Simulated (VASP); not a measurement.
# GaSn3 under changes of volume

One of the cells (25.865 Å³/atom); the others are scaled copies at fixed shape and fractional positions:

```xyz
4
Lattice="-2.2875 2.2875 4.9433 2.2875 -2.2875 4.9433 2.2875 2.2875 -4.9433" Properties=species:S:1:pos:R:3 pbc="T T T"
Sn    0.0000    0.0000    4.9433
Sn    2.2875    0.0000    2.4716
Sn    0.0000    2.2875    2.4716
Ga    0.0000    0.0000    0.0000
```

The cell comes from a database or a generator and needn't be the stable form of this composition.

```yaml
Program: VASP 6.6.1
Functional: PBE
Potentials_or_basis: VASP PAW PBE potentials, release 64 (Sn_d, Ga_d)
Cutoff: 520 eV
k_mesh: 8 × 8 × 8
Occupations: fermi-dirac, width 0.05 eV
Spin: no spin polarisation
```

| volume (Å³/atom) | energy over the lowest point (meV/atom) | pressure (GPa) |
| --- | --- | --- |
| 23.837 | 33.63 | 5.2 |
| 24.344 | ? | ? |
| 24.851 | 9.54 | 2.5 |
| 25.865 | 0.23 | 0.5 |
| 26.372 | 0.00 | -0.4 |
| 26.880 | 2.27 | -1.1 |

**Question.** What does the run at 24.344 Å³/atom give?

**Answer.** Energy over the lowest point 19.48 meV/atom; pressure 3.8 GPa.

Worked out: A Birch-Murnaghan fit of order 3 (a polynomial in V^(-2/3)) to the other rows has its minimum at 26.16 Å³/atom with B0 = V·E''(V) = 43 GPa and B' = 5.8 at fixed shape and positions, which overstates the stiffness. It gives 19.49 meV/atom at 24.344 Å³/atom, against the run's 19.48, and -dE/dV = 3.8 GPa, against 3.8.

Energies are extrapolated to zero smearing.

Run times: 6 timed runs behind this (PBE equation of state; inputs of 4 atoms) took 5.6 to 7.9 min of wall time each (median 6.4 min), on one MPI rank of AMD EPYC 7R43 (Zen 3). Launch command: `mpirun -np 1 vasp_std > vasp.out`. The hosts were shared with other jobs.
